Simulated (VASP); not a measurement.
# KMgH3 (Pm-3m) in VASP: notebook

The runs below take KMgH3 through single point, with LDA, r2SCAN.

Program: VASP 6.6.1. These are calculated values, not measurements. Logs are shortened: lines on timing, memory, paths and dates and some standing lists are left out, and cuts for length are marked.

### Step 1. The cell of the first run

The structure is cubic, space group Pm-3m (No. 221). The conventional cell has a = 4.025 Å, b = 4.025 Å, c = 4.025 Å, α = 90.00°, β = 90.00°, γ = 90.00°. Within 3.7 Å of K (site symmetry m-3m) lie 12 H at 2.85 Å and 8 Mg at 3.49 Å. Mg (site symmetry m-3m) has 6 H at 2.01 Å within 2.7 Å. H (site symmetry 4/mmm) has 2 Mg at 2.01 Å within 2.7 Å.

### Step 2. Single point, LDA

Input file INCAR:

```
SYSTEM = KMgH3
PREC = Accurate
ENCUT = 520
EDIFF = 1E-7
ISMEAR = 0
SIGMA = 0.01
LREAL = .False.
LASPH = .True.
NELM = 60
ALGO = Normal
ISIF = 2
LWAVE = .False.
LCHARG = .False.
NBANDS = 15
LUSENCCL = .False.
```

Input file KPOINTS:

```
Automatic mesh
0
Gamma
  4 4 4
  0 0 0
```

Input file POSCAR:

```
KMgH3
1.0
    4.0250000000      0.0000000000      0.0000000000
    0.0000000000      4.0250000000      0.0000000000
    0.0000000000      0.0000000000      4.0250000000
K Mg H
1 1 3
Direct
    0.0000000000      0.0000000000      0.0000000000
    0.5000000000      0.5000000000      0.5000000000
    0.0000000000      0.5000000000      0.5000000000
    0.5000000000      0.0000000000      0.5000000000
    0.5000000000      0.5000000000      0.0000000000
```

Potentials or basis: VASP PAW LDA potentials, release 64 (K_sv, Mg, H).

Launch:

```sh
cat potpaw_LDA.64/K_sv/POTCAR potpaw_LDA.64/Mg/POTCAR potpaw_LDA.64/H/POTCAR > POTCAR
mpirun -np 1 vasp_std > vasp.out
```

OUTCAR:

```text
SYSTEM = KMgH3
   PREC = Accurate
   ENCUT = 520
   EDIFF = 1E-7
   ISMEAR = 0
   LREAL = .False.
   LASPH = .True.
   NELM = 60
   ISIF = 2

 ion  position               nearest neighbor table
   1  0.000  0.000  0.000-   2 3.49   2 3.49   2 3.49   2 3.49   2 3.49   2 3.49   2 3.49   2 3.49

   2  0.500  0.500  0.500-   3 2.01   4 2.01   5 2.01   5 2.01   4 2.01   3 2.01   1 3.49   1 3.49
                             1 3.49   1 3.49   1 3.49   1 3.49   1 3.49   1 3.49
   3  0.000  0.500  0.500-   2 2.01   2 2.01
   4  0.500  0.000  0.500-   2 2.01   2 2.01
   5  0.500  0.500  0.000-   2 2.01   2 2.01

  LATTYP: Found a simple cubic cell.
 ALAT       =     4.0250000000

  Lattice vectors:

 A1 = (   4.0250000000,   0.0000000000,   0.0000000000)
 A2 = (   0.0000000000,   4.0250000000,   0.0000000000)
 A3 = (   0.0000000000,   0.0000000000,   4.0250000000)

Analysis of symmetry for initial positions (statically):
=====================================================================
 Subroutine PRICEL returns:
 Original cell was already a primitive cell.

 Routine SETGRP: Setting up the symmetry group for a
 simple cubic supercell.

 Subroutine GETGRP returns: Found 48 space group operations
 (whereof 48 operations were pure point group operations)
 out of a pool of 48 trial point group operations.

The static configuration has the point symmetry O_h .

Analysis of symmetry for dynamics (positions and initial velocities):
=====================================================================
 Subroutine PRICEL returns:
 Original cell was already a primitive cell.

 Routine SETGRP: Setting up the symmetry group for a
 simple cubic supercell.

 Subroutine GETGRP returns: Found 48 space group operations
 (whereof 48 operations were pure point group operations)
 out of a pool of 48 trial point group operations.

The dynamic configuration has the point symmetry O_h .

 Subroutine INISYM returns: Found 48 space group operations
 (whereof 48 operations are pure point group operations),
 and found     1 'primitive' translations

----------------------------------------------------------------------------------------

                                     Primitive cell

  volume of cell :      65.2075

  direct lattice vectors                    reciprocal lattice vectors
     4.025000000  0.000000000  0.000000000     0.248447205  0.000000000  0.000000000
     0.000000000  4.025000000  0.000000000     0.000000000  0.248447205  0.000000000
     0.000000000  0.000000000  4.025000000     0.000000000  0.000000000  0.248447205

  length of vectors
     4.025000000  4.025000000  4.025000000     0.248447205  0.248447205  0.248447205

  position of ions in fractional coordinates (direct lattice)
     0.000000000  0.000000000  0.000000000
     0.500000000  0.500000000  0.500000000
     0.000000000  0.500000000  0.500000000
     0.500000000  0.000000000  0.500000000
     0.500000000  0.500000000  0.000000000

  ion indices of the primitive-cell ions
   primitive index   ion index
                 1           1
                 2           2
                 3           3
                 4           4
                 5           5

----------------------------------------------------------------------------------------

 KPOINTS: Automatic mesh

Automatic generation of k-mesh.
 Grid dimensions read from file:
 generate k-points for:    4    4    4

 Generating k-lattice:

  Cartesian coordinates                     Fractional coordinates (reciprocal lattice)
     0.062111801  0.000000000  0.000000000     0.250000000  0.000000000  0.000000000
     0.000000000  0.062111801  0.000000000     0.000000000  0.250000000  0.000000000
     0.000000000  0.000000000  0.062111801     0.000000000  0.000000000  0.250000000

  Length of vectors
     0.062111801  0.062111801  0.062111801

  Shift w.r.t. Gamma in fractional coordinates (k-lattice)
     0.000000000  0.000000000  0.000000000

 Subroutine IBZKPT returns following result:
 ===========================================

 Found     10 irreducible k-points:

 Following reciprocal coordinates:
            Coordinates               Weight
  0.000000  0.000000  0.000000      1.000000
  0.250000  0.000000  0.000000      6.000000
  0.500000  0.000000  0.000000      3.000000
  0.250000  0.250000  0.000000     12.000000
  0.500000  0.250000  0.000000     12.000000
  0.500000  0.500000  0.000000      3.000000
  0.250000  0.250000  0.250000      8.000000
  0.500000  0.250000  0.250000     12.000000
  0.500000  0.500000  0.250000      6.000000
  0.500000  0.500000  0.500000      1.000000
   k-points           NKPTS =     10   k-points in BZ     NKDIM =     10   number of bands    NBANDS=     15
   number of dos      NEDOS =    301   number of ions     NIONS =      5
   total plane-waves  NPLWV =  27000
   dimension x,y,z NGX =    30 NGY =   30 NGZ =   30
   dimension x,y,z NGXF=    60 NGYF=   60 NGZF=   60
   ions per type =               1   1   3
   NGX,Y,Z   is equivalent  to a cutoff of  12.39, 12.39, 12.39 a.u.
   NGXF,Y,Z  is equivalent  to a cutoff of  24.78, 24.78, 24.78 a.u.
 SYSTEM =  KMgH3
   PREC   = accura    normal or accurate (medium, high low for compatibility)
   ISTART =      0    job   : 0-new  1-cont  2-samecut
   ICHARG =      2    charge: 1-file 2-atom 10-const
   ISPIN  =      1    spin polarized calculation?
   LNONCOLLINEAR =      F non collinear calculations
   LSORBIT =      F    spin-orbit coupling
   LASPH  =      T    aspherical Exc in radial PAW
   ENCUT  =  520.0 eV  38.22 Ry    6.18 a.u.   7.48  7.48  7.48*2*pi/ulx,y,z
   NELM   =     60;   NELMIN=  2; NELMDL= -5     # of ELM steps
   EDIFF  = 0.1E-06   stopping-criterion for ELM
   LREAL  =      F    real-space projection
   EDIFFG = 0.1E-05   stopping-criterion for IOM
   NSW    =      0    number of steps for IOM
   IBRION =     -1    ionic relax: 0-MD 1-quasi-New 2-CG
   NFREE  =      0    steps in history (QN), initial steepest desc. (CG)
   ISIF   =      2    stress and relaxation
   ISYM   =      2    0-nonsym 1-usesym 2-fastsym
   POTIM  = 0.5000    time-step for ionic-motion
   TEBEG  =    0.0;   TEEND  =   0.0 temperature during run
   PSTRESS=    0.0 pullay stress
   NELECT =      14.0000    total number of electrons
   NUPDOWN=      -1.0000    fix difference up-down
   EMIN   =  10.00;   EMAX   =-10.00  energy-range for DOS
   EFERMI =   0.00;   METHOD = LEGACY
   ISMEAR =     0;   SIGMA  =   0.01  broadening in eV -4-tet -1-fermi 0-gaus
   EFERMI_NEDOS =   21; number of points for ismear=-14 and -15
   IALGO  =     38    algorithm
   IMIX   =      4    mixing-type and parameters
     AMIX     =   0.40;   BMIX     =  1.00
     AMIX_MAG =   1.60;   BMIX_MAG =  1.00
  volume/ion in A,a.u.               =      13.04        88.01
  Fermi-wavevector in a.u.,A,eV,Ry     =   0.980283  1.852467 13.074593  0.960955
  Thomas-Fermi vector in A             =   2.111202
   LORBIT       =      0    0 simple, 1 ext, 2 COOP (PROOUT), +10 PAW based schemes
   GGA     = CA    functional components
   LHFCALC =     F    Hartree Fock is set to
   AEXX    =    0.0000 exact exchange contribution
   IVDW    =     0    specifies the selected vdW correction
   LEPSILON=     F    determine dielectric tensor
   LRPA    =     F    only Hartree local field effects (RPA)
 non-spin polarized calculation
 Gauss-broadening in eV      SIGMA  =   0.01
  energy-cutoff  :      520.00
  volume of cell :       65.21
 maximum number of plane-waves:      1791
 NGX is ok and might be reduce to    30
   NGX = 15   NGY = 15   NGZ = 15

 number of electron      13.9999997 magnetization

 Free energy of the ion-electron system (eV)
  ---------------------------------------------------
  ext. energy  EPLUGINS =         0.00000000
  ---------------------------------------------------
  free energy    TOTEN  =       -15.08733771 eV

  energy without entropy =      -15.08733771  energy(sigma->0) =      -15.08733771

 E-fermi :  -0.2230     XC(G=0):  -8.8112

 val. band max:       -0.2906448222   @ k =   0.5000   0.0000   0.0000
 cond. band min:       1.7632012657   @ k =   0.5000   0.5000   0.5000
 fundamental gap:      2.0538460880
 Fermi energy:        -0.2230236581

 k-point     1 :       0.0000    0.0000    0.0000
  band No.  band energies     occupation
      1     -29.0089      2.00000
      2     -12.7071      2.00000
      3     -12.7071      2.00000
      4     -12.7071      2.00000
      5      -5.9207      2.00000
      6      -0.7850      2.00000
      7      -0.7850      2.00000
      8       5.1989      0.00000
      9       5.1989      0.00000
     10       5.1989      0.00000
     11       7.5559      0.00000
     12       7.5559      0.00000
     13       8.4589      0.00000
     14       8.4589      0.00000
     15       8.4589      0.00000

 k-point     2 :       0.2500    0.0000    0.0000
  band No.  band energies     occupation
      1     -29.0023      2.00000
      2     -12.8415      2.00000
      3     -12.6962      2.00000
      4     -12.6962      2.00000
      5      -5.3376      2.00000
      6      -1.7243      2.00000
      7      -0.5587      2.00000
      8       4.9842      0.00000
      9       4.9842      0.00000
     10       5.6597      0.00000
     11       6.2499      0.00000
     12       8.0963      0.00000
     13       8.5079      0.00000
     14       8.5079      0.00000
     15       8.6919      0.00000

 k-point     3 :       0.5000    0.0000    0.0000
  band No.  band energies     occupation
      1     -28.9957      2.00000
      2     -12.9689      2.00000
      3     -12.6852      2.00000
      4     -12.6852      2.00000
      5      -4.2233      2.00000
      6      -3.1735      2.00000
      7      -0.2906      2.00000
      8       4.7593      0.00000
      9       4.7593      0.00000
     10       5.2430      0.00000
     11       7.0322      0.00000
     12       8.2290      0.00000
     13       8.8618      0.00000
     14       8.8618      0.00000
     15       8.9718      0.00000

 k-point     4 :       0.2500    0.2500    0.0000
  band No.  band energies     occupation
      1     -28.9960      2.00000
      2     -12.8319      2.00000
      3     -12.8059      2.00000
      4     -12.6856      2.00000
      5      -4.8352      2.00000
      6      -1.6836      2.00000
      7      -1.2579      2.00000
      8       4.4074      0.00000
      9       5.1623      0.00000
     10       5.3154      0.00000
     11       7.1434      0.00000
     12       7.7140      0.00000
     13       7.9632      0.00000
     14       8.7056      0.00000
     15       9.4932      0.00000
[... 55 lines left out ...]
 k-point     8 :       0.5000    0.2500    0.2500
  band No.  band energies     occupation
      1     -28.9836      2.00000
      2     -12.9072      2.00000
      3     -12.7867      2.00000
      4     -12.7691      2.00000
      5      -3.5855      2.00000
      6      -2.5736      2.00000
      7      -1.6247      2.00000
      8       3.6431      0.00000
      9       4.5270      0.00000
     10       5.0111      0.00000
     11       6.4861      0.00000
     12       7.5948      0.00000
     13       8.8759      0.00000
     14       9.8737      0.00000
     15      10.1245      0.00000

 k-point     9 :       0.5000    0.5000    0.2500
  band No.  band energies     occupation
      1     -28.9775      2.00000
      2     -12.8777      2.00000
      3     -12.8777      2.00000
      4     -12.7595      2.00000
      5      -2.9475      2.00000
      6      -2.3710      2.00000
      7      -2.3710      2.00000
      8       3.2164      0.00000
      9       3.8299      0.00000
     10       5.5279      0.00000
     11       5.5279      0.00000
     12       9.4225      0.00000
     13       9.4535      0.00000
     14       9.4535      0.00000
     15       9.9042      0.00000

 k-point    10 :       0.5000    0.5000    0.5000
  band No.  band energies     occupation
      1     -28.9717      2.00000
      2     -12.8518      2.00000
      3     -12.8518      2.00000
      4     -12.8518      2.00000
      5      -2.4559      2.00000
      6      -2.4559      2.00000
      7      -2.4559      2.00000
      8       1.7632      0.00000
      9       5.0683      0.00000
     10       5.0683      0.00000
     11       5.0683      0.00000
     12       9.7502      0.00000
     13       9.7502      0.00000
     14       9.7502      0.00000
     15      10.0271      0.00000

------------------------ aborting loop because EDIFF is reached ----------------------------------------

  FORCE on cell =-STRESS in cart. coord.  units (eV):
  Direction    XX          YY          ZZ          XY          YZ          ZX
  --------------------------------------------------------------------------------------
  -------------------------------------------------------------------------------------
  Total       -1.3033938     -1.3033938     -1.3033938      0.0000000      0.0000000     -0.0000000
  in kB      -32.0249579    -32.0249579    -32.0249579      0.0000000      0.0000000     -0.0000000
  external PRESSURE =     -32.0249579 kB  Pullay stress =       0.0000000 kB

 VOLUME and BASIS-vectors are now :
 -----------------------------------------------------------------------------
  energy-cutoff  :      520.00
  volume of cell :       65.21
      direct lattice vectors                 reciprocal lattice vectors
     4.025000000  0.000000000  0.000000000     0.248447205  0.000000000  0.000000000
     0.000000000  4.025000000  0.000000000     0.000000000  0.248447205  0.000000000
     0.000000000  0.000000000  4.025000000     0.000000000  0.000000000  0.248447205

 POSITION                                       TOTAL-FORCE (eV/Angst)
 -----------------------------------------------------------------------------------
      0.00000      0.00000      0.00000         0.000000      0.000000      0.000000
      2.01250      2.01250      2.01250         0.000000      0.000000      0.000000
      0.00000      2.01250      2.01250         0.000000      0.000000      0.000000
      2.01250      0.00000      2.01250         0.000000      0.000000      0.000000
      2.01250      2.01250      0.00000         0.000000      0.000000      0.000000
 -----------------------------------------------------------------------------------
    total drift:                               -0.000000      0.000000     -0.000000

  FREE ENERGIE OF THE ION-ELECTRON SYSTEM (eV)
  ---------------------------------------------------
  free  energy   TOTEN  =       -15.0873377119 eV

  energy  without entropy=      -15.0873377119  energy(sigma->0) =      -15.08733771
```

Wall time 18 s (1 × NVIDIA H100 80GB with 1 thread of AMD EPYC 7R13 (Zen 3), shared host); peak memory 1.2 GiB.

Results:

```
Free energy            : -15.0873 eV
Pressure               : -3.2 GPa
Band gap on the k mesh : 2.05 eV (least direct gap 4.22 eV)
```

Caveat: the pressure is far from zero, so the cell isn’t at rest at this level. A hybrid or GW would open this gap; LDA tends to underestimate it.

### Step 3. Single point, r2SCAN

POSCAR is that of step 2.

Input file INCAR.step1:

```
PREC = Accurate ; ENCUT = 520
ISMEAR = 0 ; SIGMA = 0.01
LREAL = F ; LASPH = T
NELM = 100 ; NBANDS = 15
GGA = PE ; ALGO = Normal
EDIFF = 1E-4 ; LWAVE = T
LCHARG = F ; LUSENCCL = F
```

Input file INCAR.step2:

```
PREC = Accurate ; ENCUT = 520
EDIFF = 1E-7 ; ISMEAR = 0
SIGMA = 0.01 ; LREAL = F
LASPH = T ; NELM = 100
ALGO = Normal ; ISIF = 2
LWAVE = F ; LCHARG = T
METAGGA = R2SCAN ; LMIXTAU = T
LELF = T ; LVHAR = T
NBANDS = 15 ; ISTART = 1
LUSENCCL = F
```

Input file KPOINTS:

```
Automatic mesh
0
Gamma
  4 4 4
```

Potentials or basis: VASP PAW PBE potentials, release 64 (K_sv, Mg, H).

Launch:

```sh
cat potpaw_PBE.64/K_sv/POTCAR potpaw_PBE.64/Mg/POTCAR potpaw_PBE.64/H/POTCAR > POTCAR
cp INCAR.step1 INCAR
mpirun -np 1 vasp_std > vasp.out
cp INCAR.step2 INCAR
mpirun -np 1 vasp_std > vasp.out
```

Wall time 44 s (1 × NVIDIA H100 80GB with 1 thread of AMD EPYC 7R13 (Zen 3), shared host); peak memory 1.2 GiB.

The run converged. Its results:

- Free energy: -22.3213 eV
- Pressure: -1.1 GPa
- Band gap on the k mesh: 3.08 eV (least direct gap 5.14 eV)

Levels at points of the mesh, in eV from the valence-band top:
| k point | band 3 | band 4 | band 5 | band 6 | band 7 | band 8 | band 9 | band 10 | band 11 | band 12 |
| --- | --- | --- | --- | --- | --- | --- | --- | --- | --- | --- |
| (0.00, 0.00, 0.00) | -12.81 | -12.81 | -5.46 | -0.43 | -0.43 | 6.48 | 6.48 | 6.48 | 8.85 | 8.85 |
| (0.50, 0.00, 0.00) | -12.79 | -12.79 | -3.80 | -2.70 | 0.00 | 6.06 | 6.06 | 6.54 | 8.33 | 9.64 |
| (0.50, 0.50, 0.00) | -12.98 | -12.77 | -2.82 | -1.92 | -1.92 | 4.28 | 6.92 | 7.63 | 7.63 | 8.74 |
| (0.50, 0.50, 0.50) | -12.94 | -12.94 | -2.06 | -2.06 | -2.06 | 3.08 | 6.34 | 6.34 | 6.34 | 11.07 |

Caveat: the PAW data sets were made with another functional, which shifts forces and pressure a little. A k mesh can miss the band edges.
